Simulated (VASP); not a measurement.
# LuAl3 (Pm-3m) in VASP: further runs

The runs below take LuAl3 through single point, with r2SCAN.

Program: VASP 6.6.1. These are calculated values, not measurements. Logs are shortened: lines on timing, memory, paths and dates and some standing lists are left out, and cuts for length are marked.

**1. The crystal as given**

Symmetry: Pm-3m, No. 221, cubic system. The conventional cell has a = 4.169 Å, b = 4.169 Å, c = 4.169 Å, α = 90.00°, β = 90.00°, γ = 90.00°. Lu (site symmetry m-3m) has 12 Al at 2.95 Å as nearest neighbours. Al (site symmetry 4/mmm) has 4 Lu at 2.95 Å and 8 Al at 2.95 Å as nearest neighbours.

The cell comes from a database or a generator and needn't be the stable form of this composition.

**2. Single point, r2SCAN**

Input file POSCAR:

```
LuAl3
1.0
    4.1685400000      0.0000000000      0.0000000000
    0.0000000000      4.1685400000      0.0000000000
    0.0000000000      0.0000000000      4.1685400000
Lu Al
1 3
Direct
    0.0000000000      0.0000000000      0.0000000000
    0.0000000000      0.5000000000      0.5000000000
    0.5000000000      0.5000000000      0.0000000000
    0.5000000000      0.0000000000      0.5000000000
```

Input file INCAR.step1:

```
PREC = Accurate
ENCUT = 520
ISMEAR = -1
SIGMA = 0.1
LREAL = False
LASPH = True
NELM = 100
NBANDS = 25
GGA = PE
ALGO = Normal
EDIFF = 1E-4
LWAVE = True
LCHARG = False
```

Input file INCAR.step2:

```
PREC = Accurate
ENCUT = 520
EDIFF = 1E-6
ISMEAR = -1
SIGMA = 0.1
LREAL = False
LASPH = True
NELM = 100
ALGO = Normal
ISIF = 2
LWAVE = False
LCHARG = False
METAGGA = R2SCAN
LMIXTAU = True
NBANDS = 25
ISTART = 1
```

Input file KPOINTS:

```
regular mesh
0
Gamma
  2 2 2
```

Potentials or basis: VASP PAW PBE potentials, release 64 (Lu, Al).

Started as:

```console
> cat potpaw_PBE.64/Lu/POTCAR potpaw_PBE.64/Al/POTCAR > POTCAR
> cp INCAR.step1 INCAR
> mpirun -np 1 vasp_std > vasp.out
> cp INCAR.step2 INCAR
> mpirun -np 1 vasp_std > vasp.out
```

OUTCAR:

```text
PREC = Accurate
   ENCUT = 520
   EDIFF = 1E-6
   ISMEAR = -1
   LREAL = False
   LASPH = True
   NELM = 100
   ISIF = 2
   METAGGA = R2SCAN
   ISTART = 1

 ion  position               nearest neighbor table
   1  0.000  0.000  0.000-   2 2.95   3 2.95   4 2.95   2 2.95   4 2.95   2 2.95   3 2.95   2 2.95
                             3 2.95   4 2.95   4 2.95   3 2.95
   2  0.000  0.500  0.500-   1 2.95   3 2.95   4 2.95   1 2.95   3 2.95   1 2.95   4 2.95   1 2.95
                             3 2.95   4 2.95   3 2.95   4 2.95
   3  0.500  0.500  0.000-   1 2.95   2 2.95   4 2.95   2 2.95   4 2.95   1 2.95   4 2.95   4 2.95
                             1 2.95   2 2.95   2 2.95   1 2.95
   4  0.500  0.000  0.500-   1 2.95   2 2.95   3 2.95   1 2.95   3 2.95   2 2.95   3 2.95   3 2.95
                             1 2.95   2 2.95   1 2.95   2 2.95

  LATTYP: Found a simple cubic cell.
 ALAT       =     4.1685400000

  Lattice vectors:

 A1 = (   4.1685400000,   0.0000000000,   0.0000000000)
 A2 = (   0.0000000000,   4.1685400000,   0.0000000000)
 A3 = (   0.0000000000,   0.0000000000,   4.1685400000)

Analysis of symmetry for initial positions (statically):
=====================================================================
 Subroutine PRICEL returns:
 Original cell was already a primitive cell.

 Routine SETGRP: Setting up the symmetry group for a
 simple cubic supercell.

 Subroutine GETGRP returns: Found 48 space group operations
 (whereof 48 operations were pure point group operations)
 out of a pool of 48 trial point group operations.

The static configuration has the point symmetry O_h .

Analysis of symmetry for dynamics (positions and initial velocities):
=====================================================================
 Subroutine PRICEL returns:
 Original cell was already a primitive cell.

 Routine SETGRP: Setting up the symmetry group for a
 simple cubic supercell.

 Subroutine GETGRP returns: Found 48 space group operations
 (whereof 48 operations were pure point group operations)
 out of a pool of 48 trial point group operations.

The dynamic configuration has the point symmetry O_h .

 Subroutine INISYM returns: Found 48 space group operations
 (whereof 48 operations are pure point group operations),
 and found     1 'primitive' translations

----------------------------------------------------------------------------------------

                                     Primitive cell

  volume of cell :      72.4356

  direct lattice vectors                    reciprocal lattice vectors
     4.168540000  0.000000000  0.000000000     0.239892144  0.000000000  0.000000000
     0.000000000  4.168540000  0.000000000     0.000000000  0.239892144  0.000000000
     0.000000000  0.000000000  4.168540000     0.000000000  0.000000000  0.239892144

  length of vectors
     4.168540000  4.168540000  4.168540000     0.239892144  0.239892144  0.239892144

  position of ions in fractional coordinates (direct lattice)
     0.000000000  0.000000000  0.000000000
     0.000000000  0.500000000  0.500000000
     0.500000000  0.500000000  0.000000000
     0.500000000  0.000000000  0.500000000

  ion indices of the primitive-cell ions
   primitive index   ion index
                 1           1
                 2           2
                 3           3
                 4           4

----------------------------------------------------------------------------------------

 KPOINTS: regular mesh

Automatic generation of k-mesh.
 Grid dimensions read from file:
 generate k-points for:    2    2    2

 Generating k-lattice:

  Cartesian coordinates                     Fractional coordinates (reciprocal lattice)
     0.119946072  0.000000000  0.000000000     0.500000000  0.000000000  0.000000000
     0.000000000  0.119946072  0.000000000     0.000000000  0.500000000  0.000000000
     0.000000000  0.000000000  0.119946072     0.000000000  0.000000000  0.500000000

  Length of vectors
     0.119946072  0.119946072  0.119946072

  Shift w.r.t. Gamma in fractional coordinates (k-lattice)
     0.000000000  0.000000000  0.000000000

 Subroutine IBZKPT returns following result:
 ===========================================

 Found      4 irreducible k-points:

 Following reciprocal coordinates:
            Coordinates               Weight
  0.000000  0.000000  0.000000      1.000000
  0.500000  0.000000  0.000000      3.000000
  0.500000  0.500000  0.000000      3.000000
  0.500000  0.500000  0.500000      1.000000
   k-points           NKPTS =      4   k-points in BZ     NKDIM =      4   number of bands    NBANDS=     25
   number of dos      NEDOS =    301   number of ions     NIONS =      4
   total plane-waves  NPLWV =  32768
   dimension x,y,z NGX =    32 NGY =   32 NGZ =   32
   dimension x,y,z NGXF=    64 NGYF=   64 NGZF=   64
   ions per type =               1   3
   NGX,Y,Z   is equivalent  to a cutoff of  12.76, 12.76, 12.76 a.u.
   NGXF,Y,Z  is equivalent  to a cutoff of  25.52, 25.52, 25.52 a.u.
 SYSTEM =  unknown system
   PREC   = accura    normal or accurate (medium, high low for compatibility)
   ISTART =      1    job   : 0-new  1-cont  2-samecut
   ICHARG =      0    charge: 1-file 2-atom 10-const
   ISPIN  =      1    spin polarized calculation?
   LNONCOLLINEAR =      F non collinear calculations
   LSORBIT =      F    spin-orbit coupling
   LASPH  =      T    aspherical Exc in radial PAW
   ENCUT  =  520.0 eV  38.22 Ry    6.18 a.u.   7.75  7.75  7.75*2*pi/ulx,y,z
   NELM   =    100;   NELMIN=  2; NELMDL=  0     # of ELM steps
   EDIFF  = 0.1E-05   stopping-criterion for ELM
   LREAL  =      F    real-space projection
   EDIFFG = 0.1E-04   stopping-criterion for IOM
   NSW    =      0    number of steps for IOM
   IBRION =     -1    ionic relax: 0-MD 1-quasi-New 2-CG
   NFREE  =      0    steps in history (QN), initial steepest desc. (CG)
   ISIF   =      2    stress and relaxation
   ISYM   =      2    0-nonsym 1-usesym 2-fastsym
   POTIM  = 0.5000    time-step for ionic-motion
   TEBEG  =    0.0;   TEEND  =   0.0 temperature during run
   PSTRESS=    0.0 pullay stress
   NELECT =      34.0000    total number of electrons
   NUPDOWN=      -1.0000    fix difference up-down
   EMIN   =  10.00;   EMAX   =-10.00  energy-range for DOS
   EFERMI =   0.00;   METHOD = LEGACY
   ISMEAR =    -1;   SIGMA  =   0.10  broadening in eV -4-tet -1-fermi 0-gaus
   EFERMI_NEDOS =   21; number of points for ismear=-14 and -15
   IALGO  =     38    algorithm
   IMIX   =      4    mixing-type and parameters
     AMIX     =   0.40;   BMIX     =  1.00
     AMIX_MAG =   1.60;   BMIX_MAG =  1.00
  volume/ion in A,a.u.               =      18.11       122.20
  Fermi-wavevector in a.u.,A,eV,Ry     =   1.272283  2.404267 22.023816  1.618705
  Thomas-Fermi vector in A             =   2.405170
   LORBIT       =      0    0 simple, 1 ext, 2 COOP (PROOUT), +10 PAW based schemes
   METAGGA = R2SCAN    functional components
   LHFCALC =     F    Hartree Fock is set to
   AEXX    =    0.0000 exact exchange contribution
   IVDW    =     0    specifies the selected vdW correction
   LEPSILON=     F    determine dielectric tensor
   LRPA    =     F    only Hartree local field effects (RPA)
 non-spin polarized calculation
  energy-cutoff  :      520.00
  volume of cell :       72.44
 maximum number of plane-waves:      1956
 NGX is ok and might be reduce to    32
   NGX = 15   NGY = 15   NGZ = 15

 number of electron      33.9999989 magnetization

 Free energy of the ion-electron system (eV)
  ---------------------------------------------------
  ext. energy  EPLUGINS =         0.00000000
  ---------------------------------------------------
  free energy    TOTEN  =       -58.76569239 eV

  energy without entropy =      -58.67735108  energy(sigma->0) =      -58.72152173

 E-fermi :   7.0925     XC(G=0): -11.4963

 val. band max:        7.0652610442   @ k =   0.5000   0.5000   0.5000
 cond. band min:       7.1242144553   @ k =   0.5000   0.0000   0.0000
 fundamental gap:      0.0589534111
 Fermi energy:         7.0925420558

 k-point     1 :       0.0000    0.0000    0.0000
  band No.  band energies     occupation
      1     -50.7526      2.00000
      2     -20.8428      2.00000
      3     -20.8428      2.00000
      4     -20.8428      2.00000
      5      -4.1351      2.00000
      6       1.6815      2.00000
      7       1.6815      2.00000
      8       1.6815      2.00000
      9       1.6864      2.00000
     10       1.6864      2.00000
     11       1.6864      2.00000
     12       1.7139      2.00000
     13       3.4526      2.00000
     14       3.4526      2.00000
     15       4.5626      2.00000
     16       4.5626      2.00000
     17       4.5626      2.00000
     18       7.6472      0.00777
     19       8.4761      0.00000
     20       8.4761      0.00000
     21       8.4761      0.00000
     22      11.5178      0.00000
     23      11.5178      0.00000
     24      11.5178      0.00000
     25      13.0280      0.00000

 k-point     2 :       0.5000    0.0000    0.0000
  band No.  band energies     occupation
      1     -50.7517      2.00000
      2     -20.9041      2.00000
      3     -20.8377      2.00000
      4     -20.8377      2.00000
      5      -1.9396      2.00000
      6      -1.4453      2.00000
      7       1.6599      2.00000
      8       1.6891      2.00000
      9       1.6891      2.00000
     10       1.6926      2.00000
     11       1.7069      2.00000
     12       1.7187      2.00000
     13       1.7187      2.00000
     14       4.4061      2.00000
     15       4.4061      2.00000
     16       4.7115      2.00000
     17       7.1242      0.84295
     18       7.5648      0.01762
     19       7.5648      0.01762
     20       7.9672      0.00032
     21       9.1471      0.00000
     22       9.6715      0.00000
     23      11.8391      0.00000
     24      11.8391      0.00000
     25      12.0682      0.00000

 k-point     3 :       0.5000    0.5000    0.0000
  band No.  band energies     occupation
      1     -50.7509      2.00000
      2     -20.8952      2.00000
      3     -20.8952      2.00000
      4     -20.8328      2.00000
      5      -0.7428      2.00000
      6       0.6542      2.00000
      7       0.6542      2.00000
      8       1.5475      2.00000
      9       1.6914      2.00000
     10       1.6954      2.00000
     11       1.6954      2.00000
     12       1.7129      2.00000
     13       1.7226      2.00000
     14       1.7278      2.00000
     15       1.7278      2.00000
     16       5.7944      2.00000
     17       5.7944      2.00000
     18       7.4190      0.07364
     19       8.1212      0.00007
     20       9.4816      0.00000
     21       9.8498      0.00000
     22       9.8498      0.00000
     23      10.7544      0.00000
     24      12.7562      0.00000
     25      13.8946      0.00000

 k-point     4 :       0.5000    0.5000    0.5000
  band No.  band energies     occupation
      1     -50.7501      2.00000
      2     -20.8868      2.00000
      3     -20.8868      2.00000
      4     -20.8868      2.00000
      5       1.1774      2.00000
      6       1.1774      2.00000
      7       1.1774      2.00000
      8       1.3454      2.00000
      9       1.7002      2.00000
     10       1.7002      2.00000
     11       1.7002      2.00000
     12       1.7095      2.00000
     13       1.7095      2.00000
     14       1.7095      2.00000
     15       2.0857      2.00000
     16       3.5549      2.00000
     17       3.5549      2.00000
     18       3.5549      2.00000
     19       7.0653      1.13557
     20      11.0833      0.00000
     21      11.0833      0.00000
     22      13.0533      0.00000
     23      13.0533      0.00000
     24      13.0533      0.00000
     25      17.1976      0.00000

------------------------ aborting loop because EDIFF is reached ----------------------------------------

  FORCE on cell =-STRESS in cart. coord.  units (eV):
  Direction    XX          YY          ZZ          XY          YZ          ZX
  --------------------------------------------------------------------------------------
  -------------------------------------------------------------------------------------
  Total        0.9549622      0.9549622      0.9549622     -0.0000000     -0.0000000      0.0000000
  in kB       21.1224770     21.1224770     21.1224770     -0.0000000     -0.0000000      0.0000000
  external PRESSURE =      21.1224770 kB  Pullay stress =       0.0000000 kB

 VOLUME and BASIS-vectors are now :
 -----------------------------------------------------------------------------
  energy-cutoff  :      520.00
  volume of cell :       72.44
      direct lattice vectors                 reciprocal lattice vectors
     4.168540000  0.000000000  0.000000000     0.239892144  0.000000000  0.000000000
     0.000000000  4.168540000  0.000000000     0.000000000  0.239892144  0.000000000
     0.000000000  0.000000000  4.168540000     0.000000000  0.000000000  0.239892144

 POSITION                                       TOTAL-FORCE (eV/Angst)
 -----------------------------------------------------------------------------------
      0.00000      0.00000      0.00000         0.000000      0.000000      0.000000
      0.00000      2.08427      2.08427         0.000000      0.000000      0.000000
      2.08427      2.08427      0.00000         0.000000      0.000000      0.000000
      2.08427      0.00000      2.08427         0.000000      0.000000      0.000000
 -----------------------------------------------------------------------------------
    total drift:                                0.000000      0.000000      0.000000

  FREE ENERGIE OF THE ION-ELECTRON SYSTEM (eV)
  ---------------------------------------------------
  free  energy   TOTEN  =       -58.7656923883 eV

  energy  without entropy=      -58.6773510799  energy(sigma->0) =      -58.72152173
```

Wall time 54 s (1 thread of Intel Xeon Platinum 8375C at 2.90GHz (Ice Lake), shared host); peak memory 0.19 GiB.

Results:

```
Free energy            : -58.7657 eV
Pressure               : 2.1 GPa
Band gap on the k mesh : none (metal or under the smearing width)
```

Levels at points of the mesh, in eV from the Fermi level:
```tsv
k point	band 14	band 15	band 16	band 17	band 18	band 19	band 20	band 21
(0.00, 0.00, 0.00)	-3.64	-2.53	-2.53	-2.53	0.55	1.38	1.38	1.38
(0.50, 0.00, 0.00)	-2.69	-2.69	-2.38	0.03	0.47	0.47	0.87	2.05
(0.50, 0.50, 0.00)	-5.36	-5.36	-1.30	-1.30	0.33	1.03	2.39	2.76
(0.50, 0.50, 0.50)	-5.38	-5.01	-3.54	-3.54	-3.54	-0.03	3.99	3.99
```

Caveat: the k mesh is coarse (spacing up to 0.75 Å⁻¹), so the values aren't converged; the PAW data sets were made with another functional, which shifts forces and pressure a little. Spin-orbit coupling is left out, which matters for the levels of Lu.

**3. Single point, r2SCAN**

POSCAR is that of step 2.

Input file INCAR.step1:

```
ALGO = Normal
EDIFF = 1E-4
ENCUT = 520
GGA = PE
ISMEAR = -1
LASPH = T
LCHARG = F
LREAL = F
LWAVE = T
NBANDS = 25
NELM = 100
PREC = Accurate
SIGMA = 0.1
```

Input file INCAR.step2:

```
ALGO = Normal
EDIFF = 1E-6
ENCUT = 520
ISIF = 2
ISMEAR = -1
ISTART = 1
LASPH = T
LCHARG = F
LMIXTAU = T
LREAL = F
LWAVE = F
METAGGA = R2SCAN
NBANDS = 25
NELM = 100
PREC = Accurate
SIGMA = 0.1
```

Input file KPOINTS:

```
k-points
0
Gamma
  3 3 3
```

Potentials or basis: VASP PAW PBE potentials, release 64 (Lu, Al).

Started as:

```console
> cat potpaw_PBE.64/Lu/POTCAR potpaw_PBE.64/Al/POTCAR > POTCAR
> cp INCAR.step1 INCAR
> mpirun -np 1 vasp_std > vasp.out
> cp INCAR.step2 INCAR
> mpirun -np 1 vasp_std > vasp.out
```

It took 66 s on 1 thread of Intel Xeon Platinum 8375C at 2.90GHz (Ice Lake), shared host; peak memory 0.19 GiB.

The run converged. Its results:

- Free energy: -59.8895 eV
- Pressure: -0.5 GPa
- Band gap on the k mesh: none (metal or under the smearing width)

Levels at points of the mesh, in eV from the Fermi level:
| k point | band 13 | band 14 | band 15 | band 16 | band 17 | band 18 | band 19 | band 20 | band 21 | band 22 |
| --- | --- | --- | --- | --- | --- | --- | --- | --- | --- | --- |
| (0.00, 0.00, 0.00) | -2.91 | -2.91 | -1.69 | -1.69 | -1.69 | 1.38 | 2.05 | 2.05 | 2.05 | 5.19 |

Caveat: the k mesh is coarse (spacing up to 0.50 Å⁻¹), so the values aren't converged; the PAW data sets were made with another functional, which shifts forces and pressure a little.

**4. Single point, r2SCAN**

POSCAR is that of step 3.

Input file INCAR.step1:

```
  PREC = Accurate
  ENCUT = 520
  ISMEAR = -1
  SIGMA = 0.1
  LREAL = F
  LASPH = T
  NELM = 60
  NBANDS = 25
  GGA = PE
  ALGO = Normal
  EDIFF = 1E-4
  LWAVE = T
  LCHARG = F
```

Input file INCAR.step2:

```
  PREC = Accurate
  ENCUT = 520
  EDIFF = 1E-7
  ISMEAR = -1
  SIGMA = 0.1
  LREAL = F
  LASPH = T
  NELM = 60
  ALGO = Normal
  ISIF = 2
  LWAVE = F
  LCHARG = F
  METAGGA = R2SCAN
  LMIXTAU = T
  NBANDS = 25
  ISTART = 1
```

Input file KPOINTS:

```
Automatic mesh
0
Gamma
  4 4 4
```

Started as:

```console
> cat potpaw_PBE.64/Lu/POTCAR potpaw_PBE.64/Al/POTCAR > POTCAR
> cp INCAR.step1 INCAR
> mpirun -np 1 vasp_std > vasp.out
> cp INCAR.step2 INCAR
> mpirun -np 1 vasp_std > vasp.out
```

Wall time 71 s (1 thread of Intel Xeon Platinum 8375C at 2.90GHz (Ice Lake), shared host); peak memory 0.19 GiB.

It converged, with:

```
Free energy            : -59.9664 eV
Pressure               : 0.2 GPa
Band gap on the k mesh : none (metal or under the smearing width)
```

Levels at points of the mesh, in eV from the Fermi level:
```tsv
k point	band 15	band 16	band 17	band 18	band 19	band 20
(0.00, 0.00, 0.00)	-1.79	-1.79	-1.79	1.21	1.96	1.96
(0.50, 0.00, 0.00)	-1.99	-1.80	0.75	1.16	1.16	1.54
(0.50, 0.50, 0.00)	-4.86	-0.66	-0.66	1.15	1.69	2.91
(0.50, 0.50, 0.50)	-4.35	-2.89	-2.89	-2.89	0.55	4.47
```

Caveat: the k mesh is coarse (spacing up to 0.38 Å⁻¹), so the values aren't converged; the PAW data sets were made with another functional, which shifts forces and pressure a little. The run has no spin-orbit coupling, so splittings on Lu are missing.

**5. The runs side by side**

```csv
k mesh,gap on the mesh (eV),pressure (GPa)
2 × 2 × 2,none,2.1
3 × 3 × 3,none,-0.5
4 × 4 × 4,none,0.2
```

Alike in all rows: task single point; level r2SCAN; potentials or basis VASP PAW PBE potentials, release 64 (Lu, Al); no spin polarisation; cell as given; cutoff (eV) 520; smearing fermi-dirac 0.1 eV; the mesh is coarse, so values aren't converged.

Caveats: all runs use coarse meshes; the PAW data sets were made with another functional, which shifts forces and pressure a little.

Total energies depend on the potentials used, so only differences within one code and one set of settings carry meaning.
